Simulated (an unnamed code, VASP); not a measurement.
# Cross-check of TaS2 between VASP and the unnamed code

Aim: how closely do two programs agree when they are given the same cell, functional and k mesh? The structure shown comes from an earlier run, which isn't shown and may have moved the atoms alone.

Program: the unnamed code. Level of theory: plane waves, with VASP 6.6.1 beside it; LDA. Results are calculated unless marked as measured.

## Step 1: Starting point

Symmetry: P6_3/mmc, No. 194, hexagonal system. Conventional cell: a = 3.275 Å, b = 3.275 Å, c = 11.485 Å, α = 90.00°, β = 90.00°, γ = 120.00°. Ta has 6 S at 2.45 Å nearest. S has 3 Ta at 2.45 Å nearest. Farther neighbours and most contacts between anions are not listed.

Coordinates:

```cif
data_structure
_symmetry_space_group_name_H-M 'P 1'
_symmetry_Int_Tables_number 1
_cell_length_a 3.2749
_cell_length_b 3.2749
_cell_length_c 11.4845
_cell_angle_alpha 90.000
_cell_angle_beta 90.000
_cell_angle_gamma 120.000
_cell_volume 106.67
loop_
_atom_site_label
_atom_site_type_symbol
_atom_site_fract_x
_atom_site_fract_y
_atom_site_fract_z
_atom_site_occupancy
Ta1 Ta 0.00000 0.00000 0.25000 1
Ta2 Ta 0.00000 0.00000 0.75000 1
S3 S 0.33333 0.66667 0.11479 1
S4 S 0.66667 0.33333 0.61479 1
S5 S 0.33333 0.66667 0.38521 1
S6 S 0.66667 0.33333 0.88521 1
```

## Step 2: unnamed code: elastic constants, LDA

The unnamed code runs on its default PAW (the set named soft_2) files.

Elastic constants are differences of stresses under small strains, so they test the stress and the mesh.

File input.yaml:

```yaml
crystal:
  lattice:
    - [3.2748944924, 0.0, 0.0]
    - [-1.6374472462, 2.8361418251, 0.0]
    - [0.0, 0.0, 11.4845195179]
  atoms:
    - { symbol: Ta, position: [0.0, 0.0, 0.25] }
    - { symbol: Ta, position: [0.0, 0.0, 0.75] }
    - { symbol: S, position: [0.3333333333, 0.6666666667, 0.1147925037] }
    - { symbol: S, position: [0.6666666667, 0.3333333333, 0.6147925037] }
    - { symbol: S, position: [0.3333333333, 0.6666666667, 0.3852074963] }
    - { symbol: S, position: [0.6666666667, 0.3333333333, 0.8852074963] }
kpoints:
  mp_grid: { grid: [4, 4, 4] }
hamiltonian:
  xc: lda
scf:
  occupations: { method: methfessel_paxton, width: 0.25 }
output:
  forces: true
  stress: true
  eigenvalues: true
elastic:
  mode: relaxed_ion
  stencil: two_point
  amplitude: 0.01
```

Started as:

```sh
dft run input.yaml --threads 4 --pin off --max-ram 16384MiB --backend cpu --events-out ev --progress --plain --runs-dir out
```

Numbers of over 12 decimals in the logs are rounded to 6 here.

The program printed:

```text
Engine: dft, x86_64-unknown-linux-gnu
Pseudopotentials: kind: paw
Pseudopotential: Ta, paw, valence charge 13, recommended cutoff 420 eV (normal), Ta.paw
Pseudopotential: S, paw, valence charge 6, recommended cutoff 420 eV (normal), S.paw
Functional definition: SPW92
  exchange = slater_x
  correlation = pw_c
Crystal: 6 atoms, lattice volume = 106.669 Å³
Basis set: ecut = 420 eV, 2103 PW (Γ)
Bands: 31, of which v1, the nominal top of the filled ones, is band 25 counted from 1 (24 counted from 0)
Symmetry: 24 space group operations
Space group: P63/mmc (ITA 194), of the structure as read, at distance tolerance 4.7e-5 Å
k-points: 12 of 64
Non-local potential: Ta, projectors of the file, l = 0: 3, l = 1: 2, l = 2: 2, l = 3: 1
Non-local potential: S, projectors of the file, l = 0: 2, l = 1: 2, l = 2: 2
PAW form: soft (Blöchl's): semilocal exchange-correlation on the pseudo side does not see the compensation charge
PAW frozen core: Ta, regenerated for the run's functional, and the local potential with it (the file was generated under x = pbe(κ = 0.804, μ = 0.219515), c = pbe(β = 0.066725))
PAW frozen core: S, regenerated for the run's functional, and the local potential with it (the file was generated under x = pbe(κ = 0.804, μ = 0.219515), c = pbe(β = 0.066725))
PAW one-centre angular grid: Ta, 590 points (default); XC on 64 Gauss nodes
PAW one-centre angular grid: S, 110 points (default); XC on 64 Gauss nodes
Initial density: superposition of atomic densities (neutral atoms: chi_scale 0, normalization atom), corrected by the library's trained network
Initial wavefunctions: pseudopotential atomic-orbital guess
Functional: x = slater, c = lda
SCF iter   1: F=—  HF=-22849.993240 eV  |F-HF|=—  |Δ(HF+E_count)|=         —  Δρ=8.72e-3  dr2=1.30e-1  ethr=1.77e-3  ⟨swp⟩=5.0  Hψ=1589  notcnv=0
preconditioner: auto → Kerker (q_TF=auto, 2.405 Å⁻¹)  [metal: Δε(μ)=0.059 eV  Ē_g=8.266 eV  σ=0.250 eV  W_gap=0.20  n_scr=26 (ndim 8)  ℏωp=21.0 eV  f_vac=0.001  D(μ)=8.78/eV (n_scr^D=86)]
SCF iter   2: F=—  HF=-22849.979348 eV  |F-HF|=—  |Δ(HF+E_count)|=   1.39e-2  S|Δr|=    0.00e0  Δρ=4.95e-3  dr2=3.82e-2  ethr=2.60e-4  ⟨swp⟩=1.0  Hψ=468  notcnv=0
SCF iter   3: F=—  HF=-22849.973425 eV  |F-HF|=—  |Δ(HF+E_count)|=   5.92e-3  S|Δr|=    0.00e0  Δρ=5.00e-4  dr2=2.76e-4  ethr=7.63e-5  ⟨swp⟩=2.0  Hψ=471  notcnv=0
SCF iter   4: F=—  HF=-22849.973402 eV  |F-HF|=—  |Δ(HF+E_count)|=   2.35e-5  S|Δr|=    0.00e0  Δρ=9.49e-5  dr2=3.02e-5  ethr=5.51e-7  ⟨swp⟩=2.0  Hψ=559  notcnv=0
SCF iter   5: F=—  HF=-22849.973396 eV  |F-HF|=—  |Δ(HF+E_count)|=   6.27e-6  S|Δr|=    0.00e0  Δρ=3.29e-5  dr2=4.29e-6  ethr=6.03e-8  ⟨swp⟩=2.2  Hψ=474  notcnv=0
SCF iter   6: F=—  HF=-22849.973397 eV  |F-HF|=—  |Δ(HF+E_count)|=   1.77e-6  S|Δr|=    0.00e0  Δρ=7.10e-6  dr2=1.31e-7  ethr=8.58e-9  ⟨swp⟩=2.0  Hψ=493  notcnv=0
SCF iter   7: F=—  HF=-22849.973397 eV  |F-HF|=—  |Δ(HF+E_count)|=   2.15e-8  S|Δr|=    0.00e0  Δρ=1.52e-6  dr2=3.48e-9  ethr=2.62e-10  ⟨swp⟩=2.0  Hψ=521  notcnv=0
SCF iter   8: F=—  HF=-22849.973397 eV  |F-HF|=—  |Δ(HF+E_count)|=  3.27e-10  S|Δr|=    0.00e0  Δρ=3.32e-7  dr2=1.39e-10  ethr=6.95e-12  ⟨swp⟩=2.1  Hψ=544  notcnv=0
SCF iter   9: F=—  HF=-22849.973397 eV  |F-HF|=—  |Δ(HF+E_count)|=  2.55e-11  S|Δr|=    0.00e0  Δρ=5.64e-8  dr2=3.46e-12  ethr=2.78e-13 (applied; sched 1.00e-12)  ⟨swp⟩=2.1  Hψ=522  notcnv=0  defer=1
SCF iter  10: F=—  HF=-22849.973397 eV  |F-HF|=—  |Δ(HF+E_count)|=  7.28e-12  S|Δr|=    0.00e0  Δρ=1.21e-8  dr2=2.06e-13  ethr=6.92e-15 (applied; sched 1.00e-12)  ⟨swp⟩=2.5  Hψ=563  notcnv=0  defer=12
[...]
SCF 1 converged in 11 iterations: F = -22849.973397 eV  dr2 = 1.20e-14
  greatest PAW one-centre occupation: 1.000 electrons in one spin orbital (limit 2), on the Ta atom at site 1 (counted from 0), in its partial waves of l = 0
Crystal: 6 atoms, lattice volume = 105.602 Å³
Basis set: ecut = 420 eV, 2099 PW (Γ)
Symmetry: 8 space group operations
k-points: 21 of 64
Initial density: handed on by an earlier stage of this run
Initial wavefunctions: pseudopotential atomic-orbital guess (no wavefunctions were taken with the density)
[...]
preconditioner: auto → Kerker (q_TF=auto, 2.409 Å⁻¹)  [metal: Δε(μ)=0.040 eV  Ē_g=8.412 eV  σ=0.250 eV  W_gap=0.14  n_scr=26 (ndim 8)  ℏωp=21.1 eV  f_vac=0.001  D(μ)=8.35/eV (n_scr^D=78)]
[...]
SCF 36 converged in 8 iterations: F = -22849.972840 eV  dr2 = 1.62e-14
relax step   5: F+E_penalty+E_count = -22849.97283987 eV  Δ(F+E_penalty+E_count) = -1.510e-7 eV  max|allowed force component| = 2.434e-4 eV/Å  Δτ_max = 0.0003 Å  (8 SCF iters, accepted)
[...]
SCF iter   2: F=—  HF=-22849.972840 eV  |F-HF|=—  |Δ(HF+E_count)|=   1.80e-8  S|Δr|=    0.00e0  Δρ=8.51e-6  dr2=6.03e-8  ethr=3.17e-10  ⟨swp⟩=1.1  Hψ=938  notcnv=0  defer=9
SCF iter   3: F=—  HF=-22849.972840 eV  |F-HF|=—  |Δ(HF+E_count)|=   8.32e-9  S|Δr|=    0.00e0  Δρ=7.51e-7  dr2=1.95e-9  ethr=1.21e-10  ⟨swp⟩=2.5  Hψ=1136  notcnv=0  defer=9
SCF iter   4: F=—  HF=-22849.972840 eV  |F-HF|=—  |Δ(HF+E_count)|=  2.44e-10  S|Δr|=    0.00e0  Δρ=1.83e-7  dr2=5.45e-10  ethr=3.90e-12  ⟨swp⟩=1.6  Hψ=925  notcnv=0  defer=9
SCF iter   5: F=—  HF=-22849.972840 eV  |F-HF|=—  |Δ(HF+E_count)|=  6.55e-11  S|Δr|=    0.00e0  Δρ=1.07e-7  dr2=5.59e-11  ethr=1.09e-12  ⟨swp⟩=1.2  Hψ=730  notcnv=0  defer=9
SCF iter   6: F=—  HF=-22849.972840 eV  |F-HF|=—  |Δ(HF+E_count)|=  7.28e-12  S|Δr|=    0.00e0  Δρ=2.96e-8  dr2=4.99e-12  ethr=1.12e-13 (applied; sched 1.00e-12)  ⟨swp⟩=2.3  Hψ=971  notcnv=0  defer=23
SCF iter   7: F=—  HF=-22849.972840 eV  |F-HF|=—  |Δ(HF+E_count)|=  3.64e-12  S|Δr|=    0.00e0  Δρ=1.07e-8  dr2=2.35e-13  ethr=9.98e-15 (applied; sched 1.00e-12)  ⟨swp⟩=2.4  Hψ=945  notcnv=0  defer=24
SCF iter   8: F=-22849.972840 eV  HF=-22849.972840 eV  |F-HF|=3.64e-12  |Δ(HF+E_count)|=  7.28e-12  S|Δr|=    0.00e0  Δρ=2.66e-9  dr2=2.19e-14  ethr=1.00e-12  ⟨swp⟩=4.1  Hψ=2419  notcnv=0
SCF 37 converged in 8 iterations: F = -22849.972840 eV  dr2 = 2.19e-14
relax step   6: F+E_penalty+E_count = -22849.97283990 eV  Δ(F+E_penalty+E_count) = -2.746e-8 eV  max|allowed force component| = 1.438e-5 eV/Å  Δτ_max = 0.0002 Å  (8 SCF iters, accepted)
iter 1 solved again at ethr=1.00e-12 eV; its pass at ethr=3.10e-3 eV (dr2=1.36e-13 eV) is discarded
SCF iter   1: F=—  HF=-22849.972840 eV  |F-HF|=—  |Δ(HF+E_count)|=         —  Δρ=2.65e-9  dr2=2.18e-14  ethr=1.00e-12  ⟨swp⟩=4.0  Hψ=3605  notcnv=0
SCF iter   2: F=-22849.972840 eV  HF=-22849.972840 eV  |F-HF|=3.64e-12  |Δ(HF+E_count)|=  3.64e-12  S|Δr|=    0.00e0  Δρ=1.90e-9  dr2=1.30e-14  ethr=1.00e-12  ⟨swp⟩=4.6  Hψ=2717  notcnv=0
SCF 38 converged in 2 iterations: F = -22849.972840 eV  dr2 = 1.30e-14
SCF converged after 11 iterations
Stability not checked: this state was not tested for a lower state beside it, because cold or Methfessel-Paxton smearing, or corrected tetrahedra, fill the levels in a way that the test cannot read (fill_not_monotonic; see scf.lower_state_search)
Free energy (F): -22849.973397 eV
Harris-Foulkes:  -22849.973397 eV  (|F-HF|=0.00e0)
Internal energy: -22849.914203 eV  (E = F + TS)
E sigma→0 (E₀):  -22849.958599 eV
Entropy (-TS):   -0.059195 eV (-9.866 meV/atom)
Fermi energy:    10.731952 eV
--- Per-component energies (eV) ---
  E_band       = -327.088579
  E_kinetic    = 1168.528926
  E_local      = -2523.946693  (includes V_loc(G=0)·N_el)
  E_nonlocal   = 158.668056
  E_hartree    = 946.355740
  E_xc         = -822.326370
  E_vxc        = -763.733712  (∫ρ·V_xc dr)
  E_paw        = -18573.716495  (= ΣΔE_a)
  E_vpaw       = -259.316940  (= ΣTr[D̂ρ^β])
  E_aug_tail   = 0.000303  (compensation charges beyond the density's cutoff)
  E_ewald      = -3204.608266
  E_core_change = 1.130596  (= ΣΔE_core)
  E_smearing   = -0.059195  (= −TS)
  E_closure    = -0.000000  (closes the sum)
  Σ components = -22849.973397   (vs F -22849.973397, Δ=0.00e0)
--- Forces (eV/Å), atoms counted from 1 ---
  atom   1  Ta     0.00000000    -0.00000000     0.00000000
  atom   2  Ta     0.00000000     0.00000000     0.00000000
  atom   3  S     -0.00000000    -0.00000000     0.00003211
  atom   4  S      0.00000000     0.00000000     0.00003211
  atom   5  S      0.00000000    -0.00000000    -0.00003211
  atom   6  S      0.00000000     0.00000000    -0.00003211
  max |Σ_I F_I| component: 2.31e-18 eV/Å
--- Stress (GPa, compression-positive) ---
       -0.008117      -0.000000       0.000000
       -0.000000      -0.008117       0.000000
        0.000000       0.000000      -0.015306
  P = ⅓ Tr σ = -0.0105 GPa (-0.105 kbar)
--- Band table (eV; the first three rows and the last of 12) ---
  k-point 0: bands = [... 21 lower, 9.4349, 9.4349, 10.9553, 11.1837, 12.5571, 13.8261, 13.8261, 14.0021, ... 2 higher]
  k-point 1: bands = [... 21 lower, 9.4259, 9.4259, 10.1583, 11.7828, 12.4835, 13.8353, 13.8353, 13.9518, ... 2 higher]
  k-point 2: bands = [... 21 lower, 9.4030, 9.4030, 9.4030, 12.2412, 12.2412, 13.8765, 13.8765, 13.8765, ... 2 higher]
  k-point 11: bands = [... 21 lower, 7.8340, 9.1852, 9.1852, 10.8030, 10.8030, 13.8320, 13.8320, 14.7905, ... 2 higher]
--- Elastic constants: 3 strain directions × 2 members + reference (group order 24) ---
  dense FFT box of the reference and of every strained cell: 24×24×80
  strains applied: 11, 33, 23; error gains: componentwise 1.00 (the most a stress slope's error grows in a printed constant), spectral 1.41 (1 for all six strains in a standard setting)
  C = ∂σ_k/∂η_j (tension-positive GPa; Voigt order 11 22 33 23 13 12):
       194.522     85.941     15.543      0.000      0.000     -0.000
        85.941    194.522     15.543      0.000      0.000     -0.000
        15.431     15.431     61.546      0.000      0.000     -0.000
         0.000      0.000      0.000     16.944      0.000      0.000
         0.000      0.000      0.000      0.000     16.944      0.000
        -0.000      0.000     -0.000      0.000      0.000     54.290
  reference stress σ⁰ (GPa):      0.008      0.008      0.015     -0.000     -0.000      0.000
  C* (energy form; C + prestress term) asymmetry max|C*_kj − C*_jk| = 1.048e-1 GPa — a small one proves nothing (zero by symmetry where the batch's group is 432, −43m or m−3m); a large one is finite-difference/SCF noise where every solve meets its electron count
  moduli (Voigt/Reuss/Hill, GPa): K = 76.05/49.13/62.59   G = 39.88/27.46/33.67   E = 85.66   ν = 0.272
  mechanically stable: yes (min eigenvalue of sym C = 16.94 GPa)
  strain η (Voigt 11):  stress-route row diagonal C_11 = 194.52 GPa, energy-path curvature d²(F+E_count+ΔE)/dδ²/Ω₀ = 194.36 GPa
         δ    σ_11 (GPa)             F (eV)   n_scf  n_hpsi   n_pw
    -1.000e-2      -2.0112      -22849.9668364       2    5774   2118   relax 7 steps, max|allowed force component| 2.96e-6 eV/Å
     1.000e-2       1.8792      -22849.9670371       2    5825   2150   relax 4 steps, max|allowed force component| 1.85e-5 eV/Å
  strain η (Voigt 33):  stress-route row diagonal C_33 = 61.55 GPa, energy-path curvature d²(F+E_count+ΔE)/dδ²/Ω₀ = 61.66 GPa
         δ    σ_33 (GPa)             F (eV)   n_scf  n_hpsi   n_pw
    -1.000e-2      -0.6767      -22849.9712802       2    3269   2108   relax 4 steps, max|allowed force component| 4.68e-6 eV/Å
     1.000e-2       0.5542      -22849.9714235       2    3270   2162   relax 3 steps, max|allowed force component| 4.71e-5 eV/Å
  strain η (Voigt 23):  stress-route row diagonal C_44 = 16.94 GPa, energy-path curvature d²(F+E_count+ΔE)/dδ²/Ω₀ = 16.93 GPa
         δ    σ_23 (GPa)             F (eV)   n_scf  n_hpsi   n_pw
    -1.000e-2      -0.1694      -22849.9728399       2    6806   2129   relax 7 steps, max|allowed force component| 9.13e-6 eV/Å
     1.000e-2       0.1694      -22849.9728399       2    6746   2129   relax 6 steps, max|allowed force component| 1.44e-5 eV/Å
```

Run time: 11 s. Hardware: 4 threads of AMD EPYC 9R45 (Zen 5), shared host; peak memory 0.5 GiB.

(Part 1 of 2 ends here.)

[Lines on the potential files, build, host, timing and source positions are cut from VASP's logs without a mark.]

[Logs are printed without paths, hosts, clocks, repeated set-up lines and the standing remarks that a program may print on its own settings, such as how far it seeks lower states.]

[Hosts, paths, dates, database ids (printed as entryN), source tags and the programs' standing remarks are cut or masked in the printed files.]

[VASP runs that did not converge can be left out without a line of their own.]
